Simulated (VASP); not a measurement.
# LaAg (Pm-3m) in VASP: notebook

The runs below take LaAg through electric field gradients, with PBE, PBEsol.

Everything below comes from runs of VASP 6.6.1. Logs are shortened: lines on timing, memory, paths and dates and some standing lists are left out, and cuts for length are marked.

## 1. The crystal as given

Symmetry: Pm-3m, No. 221, cubic system. Conventional cell: a = 3.760 Å, b = 3.760 Å, c = 3.760 Å, α = 90.00°, β = 90.00°, γ = 90.00°. La (site symmetry m-3m) is surrounded by 8 Ag at 3.26 Å. Around Ag (site symmetry m-3m) lie 8 La at 3.26 Å.

## 2. Electric field gradients, PBE (atom 2 (Ag) moved by [0.05, 0.0, 0.0] A, crystal datasets)

INCAR reads:

```
SYSTEM = LaAg
PREC     = Accurate       ! precision mode
ENCUT    = 520            ! plane-wave cutoff, eV
EDIFF    = 1E-8           ! SCF threshold, eV
ISMEAR   = -1             ! smearing method
SIGMA    = 0.08           ! smearing width, eV
LREAL    = .FALSE.        ! projectors in reciprocal space
LASPH    = .TRUE.         ! aspherical terms in the spheres
NELM     = 60             ! most SCF steps
ALGO     = Fast           ! electronic algorithm
ISIF     = 2              ! what is computed and relaxed
LWAVE    = .FALSE.        ! write WAVECAR
LCHARG   = .FALSE.        ! write CHGCAR
GGA      = PE             ! functional
LEFG     = .TRUE.       
NBANDS   = 18             ! bands
```

KPOINTS reads:

```
regular mesh
0
G
  9 9 9
  0 0 0
```

POSCAR reads:

```
LaAg
1.0
    3.7600000000      0.0000000000      0.0000000000
    0.0000000000      3.7600000000      0.0000000000
    0.0000000000      0.0000000000      3.7600000000
La Ag
1 1
Direct
    0.5000000000      0.5000000000      0.5000000000
    0.0132978723      0.0000000000      0.0000000000
```

Potentials or basis: VASP PAW PBE potentials, release 64 (La, Ag).

Launch:

```bash
$ cat potpaw_PBE.64/La/POTCAR potpaw_PBE.64/Ag/POTCAR > POTCAR
$ mpirun -np 1 vasp_std > vasp.out
```

OUTCAR:

```text
SYSTEM = LaAg
   PREC = Accurate
   ENCUT = 520
   EDIFF = 1E-8
   ISMEAR = -1
   LREAL = .FALSE.
   LASPH = .TRUE.
   NELM = 60
   ISIF = 2
   GGA = PE

 ion  position               nearest neighbor table
   1  0.500  0.500  0.500-   2 3.23   2 3.23   2 3.23   2 3.23   2 3.29   2 3.29   2 3.29   2 3.29

   2  0.013  0.000  0.000-   1 3.23   1 3.23   1 3.23   1 3.23   1 3.29   1 3.29   1 3.29   1 3.29

  LATTYP: Found a simple cubic cell.
 ALAT       =     3.7600000000

  Lattice vectors:

 A1 = (   3.7600000000,   0.0000000000,   0.0000000000)
 A2 = (   0.0000000000,   3.7600000000,   0.0000000000)
 A3 = (   0.0000000000,   0.0000000000,   3.7600000000)

Analysis of symmetry for initial positions (statically):
=====================================================================
 Subroutine PRICEL returns:
 Original cell was already a primitive cell.

 Routine SETGRP: Setting up the symmetry group for a
 simple cubic supercell.

 Subroutine GETGRP returns: Found  8 space group operations
 (whereof  8 operations were pure point group operations)
 out of a pool of 48 trial point group operations.

The static configuration has the point symmetry C_4v.

Analysis of symmetry for dynamics (positions and initial velocities):
=====================================================================
 Subroutine PRICEL returns:
 Original cell was already a primitive cell.

 Routine SETGRP: Setting up the symmetry group for a
 simple cubic supercell.

 Subroutine GETGRP returns: Found  8 space group operations
 (whereof  8 operations were pure point group operations)
 out of a pool of 48 trial point group operations.

The dynamic configuration has the point symmetry C_4v.

 Subroutine INISYM returns: Found  8 space group operations
 (whereof  8 operations are pure point group operations),
 and found     1 'primitive' translations

----------------------------------------------------------------------------------------

                                     Primitive cell

  volume of cell :      53.1574

  direct lattice vectors                    reciprocal lattice vectors
     3.760000000  0.000000000  0.000000000     0.265957447  0.000000000  0.000000000
     0.000000000  3.760000000  0.000000000     0.000000000  0.265957447  0.000000000
     0.000000000  0.000000000  3.760000000     0.000000000  0.000000000  0.265957447

  length of vectors
     3.760000000  3.760000000  3.760000000     0.265957447  0.265957447  0.265957447

  position of ions in fractional coordinates (direct lattice)
     0.500000000  0.500000000  0.500000000
     0.013297872  0.000000000  0.000000000

  ion indices of the primitive-cell ions
   primitive index   ion index
                 1           1
                 2           2

----------------------------------------------------------------------------------------

 KPOINTS: regular mesh

Automatic generation of k-mesh.
 Grid dimensions read from file:
 generate k-points for:    9    9    9

 Generating k-lattice:

  Cartesian coordinates                     Fractional coordinates (reciprocal lattice)
     0.029550827  0.000000000  0.000000000     0.111111111  0.000000000  0.000000000
     0.000000000  0.029550827  0.000000000     0.000000000  0.111111111  0.000000000
     0.000000000  0.000000000  0.029550827     0.000000000  0.000000000  0.111111111

  Length of vectors
     0.029550827  0.029550827  0.029550827

  Shift w.r.t. Gamma in fractional coordinates (k-lattice)
     0.000000000  0.000000000  0.000000000

 Subroutine IBZKPT returns following result:
 ===========================================

 Found     75 irreducible k-points:

 Following reciprocal coordinates:
            Coordinates               Weight
  0.000000  0.000000  0.000000      1.000000
  0.111111  0.000000  0.000000      2.000000
  0.000000  0.111111  0.000000      4.000000
  0.222222  0.000000  0.000000      2.000000
  0.000000  0.222222  0.000000      4.000000
  0.333333  0.000000  0.000000      2.000000
[... 16 lines left out ...]
  0.333333  0.222222  0.000000      8.000000
  0.000000  0.333333  0.222222      8.000000
 [... further k-points ...]
   k-points           NKPTS =     75   k-points in BZ     NKDIM =     75   number of bands    NBANDS=     18
   number of dos      NEDOS =    301   number of ions     NIONS =      2
   total plane-waves  NPLWV =  21952
   dimension x,y,z NGX =    28 NGY =   28 NGZ =   28
   dimension x,y,z NGXF=    56 NGYF=   56 NGZF=   56
   ions per type =               1   1
   NGX,Y,Z   is equivalent  to a cutoff of  12.38, 12.38, 12.38 a.u.
   NGXF,Y,Z  is equivalent  to a cutoff of  24.76, 24.76, 24.76 a.u.
 SYSTEM =  LaAg
   PREC   = accura    normal or accurate (medium, high low for compatibility)
   ISTART =      0    job   : 0-new  1-cont  2-samecut
   ICHARG =      2    charge: 1-file 2-atom 10-const
   ISPIN  =      1    spin polarized calculation?
   LNONCOLLINEAR =      F non collinear calculations
   LSORBIT =      F    spin-orbit coupling
   LASPH  =      T    aspherical Exc in radial PAW
   ENCUT  =  520.0 eV  38.22 Ry    6.18 a.u.   6.99  6.99  6.99*2*pi/ulx,y,z
   NELM   =     60;   NELMIN=  2; NELMDL= -5     # of ELM steps
   EDIFF  = 0.1E-07   stopping-criterion for ELM
   LREAL  =      F    real-space projection
   EDIFFG = 0.1E-06   stopping-criterion for IOM
   NSW    =      0    number of steps for IOM
   IBRION =     -1    ionic relax: 0-MD 1-quasi-New 2-CG
   NFREE  =      0    steps in history (QN), initial steepest desc. (CG)
   ISIF   =      2    stress and relaxation
   ISYM   =      2    0-nonsym 1-usesym 2-fastsym
   POTIM  = 0.5000    time-step for ionic-motion
   TEBEG  =    0.0;   TEEND  =   0.0 temperature during run
   PSTRESS=    0.0 pullay stress
   NELECT =      22.0000    total number of electrons
   NUPDOWN=      -1.0000    fix difference up-down
   EMIN   =  10.00;   EMAX   =-10.00  energy-range for DOS
   EFERMI =   0.00;   METHOD = LEGACY
   ISMEAR =    -1;   SIGMA  =   0.08  broadening in eV -4-tet -1-fermi 0-gaus
   EFERMI_NEDOS =   21; number of points for ismear=-14 and -15
   IALGO  =     68    algorithm
   IMIX   =      4    mixing-type and parameters
     AMIX     =   0.40;   BMIX     =  1.00
     AMIX_MAG =   1.60;   BMIX_MAG =  1.00
  volume/ion in A,a.u.               =      26.58       179.36
  Fermi-wavevector in a.u.,A,eV,Ry     =   1.220004  2.305473 20.251040  1.488409
  Thomas-Fermi vector in A             =   2.355236
   LORBIT       =      0    0 simple, 1 ext, 2 COOP (PROOUT), +10 PAW based schemes
   GGA     = PE    functional components
   LHFCALC =     F    Hartree Fock is set to
   AEXX    =    0.0000 exact exchange contribution
   IVDW    =     0    specifies the selected vdW correction
   LEPSILON=     F    determine dielectric tensor
   LRPA    =     F    only Hartree local field effects (RPA)
 non-spin polarized calculation
 RMM-DIIS sequential band-by-band and
  energy-cutoff  :      520.00
  volume of cell :       53.16
 maximum number of plane-waves:      1443
 NGX is ok and might be reduce to    28
   NGX = 13   NGY = 13   NGZ = 13

 number of electron      21.9999990 magnetization

 Free energy of the ion-electron system (eV)
  ---------------------------------------------------
  ext. energy  EPLUGINS =         0.00000000
  ---------------------------------------------------
  free energy    TOTEN  =        -8.13122661 eV

  energy without entropy =       -8.09225005  energy(sigma->0) =       -8.11173833

 E-fermi :   8.4328     XC(G=0): -10.4948

 val. band max:        8.3972506072   @ k =   0.3333   0.0000   0.0000
 cond. band min:       8.4386808952   @ k =   0.2222   0.4444   0.2222
 fundamental gap:      0.0414302880
 Fermi energy:         8.4327935535

 k-point     1 :       0.0000    0.0000    0.0000
  band No.  band energies     occupation
      1     -24.6223      2.00000
      2      -8.0135      2.00000
      3      -8.0135      2.00000
      4      -8.0132      2.00000
      5       3.0754      2.00000
      6       3.0792      2.00000
[... 10 lines left out ...]
     17      10.1243      0.00000
     18      10.3311      0.00000

 k-point     2 :       0.1111    0.0000    0.0000
  band No.  band energies     occupation
      1     -24.6147      2.00000
      2      -8.1152      2.00000
      3      -8.0067      2.00000
      4      -8.0067      2.00000
      5       3.1025      2.00000
      6       3.1603      2.00000
[... 10 lines left out ...]
     17      10.1413      0.00000
     18      10.1413      0.00000
[... 442 lines left out ...]
 k-point    24 :       0.0000    0.3333    0.2222
  band No.  band energies     occupation
      1     -24.5471      2.00000
      2      -8.5735      2.00000
      3      -8.2843      2.00000
      4      -7.9363      2.00000
      5       3.3204      2.00000
      6       3.4843      2.00000
[... 10 lines left out ...]
     17      10.2973      0.00000
     18      10.4354      0.00000

 [... further k-points ...]
[... 5 lines left out ...]
  --------------------------------------------------------------------------------------
  -------------------------------------------------------------------------------------
  Total        1.0612828      1.0719218      1.0719218     -0.0000000     -0.0000000     -0.0000000
  in kB       31.9873448     32.3080057     32.3080057     -0.0000000     -0.0000000     -0.0000000
  external PRESSURE =      32.2011187 kB  Pullay stress =       0.0000000 kB

 VOLUME and BASIS-vectors are now :
 -----------------------------------------------------------------------------
  energy-cutoff  :      520.00
  volume of cell :       53.16
      direct lattice vectors                 reciprocal lattice vectors
     3.760000000  0.000000000  0.000000000     0.265957447  0.000000000  0.000000000
     0.000000000  3.760000000  0.000000000     0.000000000  0.265957447  0.000000000
     0.000000000  0.000000000  3.760000000     0.000000000  0.000000000  0.265957447

 POSITION                                       TOTAL-FORCE (eV/Angst)
 -----------------------------------------------------------------------------------
      1.88000      1.88000      1.88000         0.129390      0.000000     -0.000000
      0.05000      0.00000      0.00000        -0.129390      0.000000      0.000000
 -----------------------------------------------------------------------------------
    total drift:                               -0.000278      0.000000     -0.000002

  FREE ENERGIE OF THE ION-ELECTRON SYSTEM (eV)
  ---------------------------------------------------
  free  energy   TOTEN  =        -8.1312266054 eV

  energy  without entropy=       -8.0922500506  energy(sigma->0) =       -8.11173833

 Electric field gradients (V/A^2)
---------------------------------------------------------------------
 ion       V_xx      V_yy      V_zz      V_xy      V_xz      V_yz
---------------------------------------------------------------------
   1       0.113    -0.056    -0.056    -0.000    -0.000     0.000
   2      -0.183     0.092     0.092     0.000     0.000     0.000
---------------------------------------------------------------------

 Electric field gradients after diagonalization (V/A^2)
 (convention: |V_zz| > |V_xx| > |V_yy|)
----------------------------------------------------------------------
 ion       V_xx      V_yy      V_zz     asymmetry (V_yy - V_xx)/ V_zz
----------------------------------------------------------------------
   1      -0.056    -0.056     0.113       0.000
   2       0.092     0.092    -0.183       0.000
----------------------------------------------------------------------

           NMR quadrupolar parameters

 Cq : quadrupolar parameter    Cq=e*Q*V_zz/h
 eta: asymmetry parameters     (V_yy - V_xx)/ V_zz
 Q  : nuclear electric quadrupole moment in mb (millibarn)
----------------------------------------------------------------------
 ion       Cq(MHz)       eta       Q (mb)
----------------------------------------------------------------------
   1       0.000       0.000       1.000
   2      -0.000       0.000       1.000
----------------------------------------------------------------------
```

Wall time 3.3 min (1 thread of Intel Xeon Platinum 8488C (Sapphire Rapids), shared host); peak memory 0.23 GiB.

What came out:

* Free energy: -8.1312 eV
* Pressure: 3.2 GPa
* Largest force: 0.129 eV/Å
* Band gap on the k mesh: none (metal or under the smearing width)

Forces in eV/Å, atoms in the order of the input:
```
La   0.129  0.000  0.000
Ag  -0.129  0.000  0.000
```

Electric field gradients, principal values (V/Å²):
```
atom     Vxx     Vyy     Vzz
1 La  -0.056  -0.056   0.113
2 Ag   0.092   0.092  -0.183
```

The run has no spin-orbit coupling, so splittings on La are missing.

(Continued in part 2 of 2.)
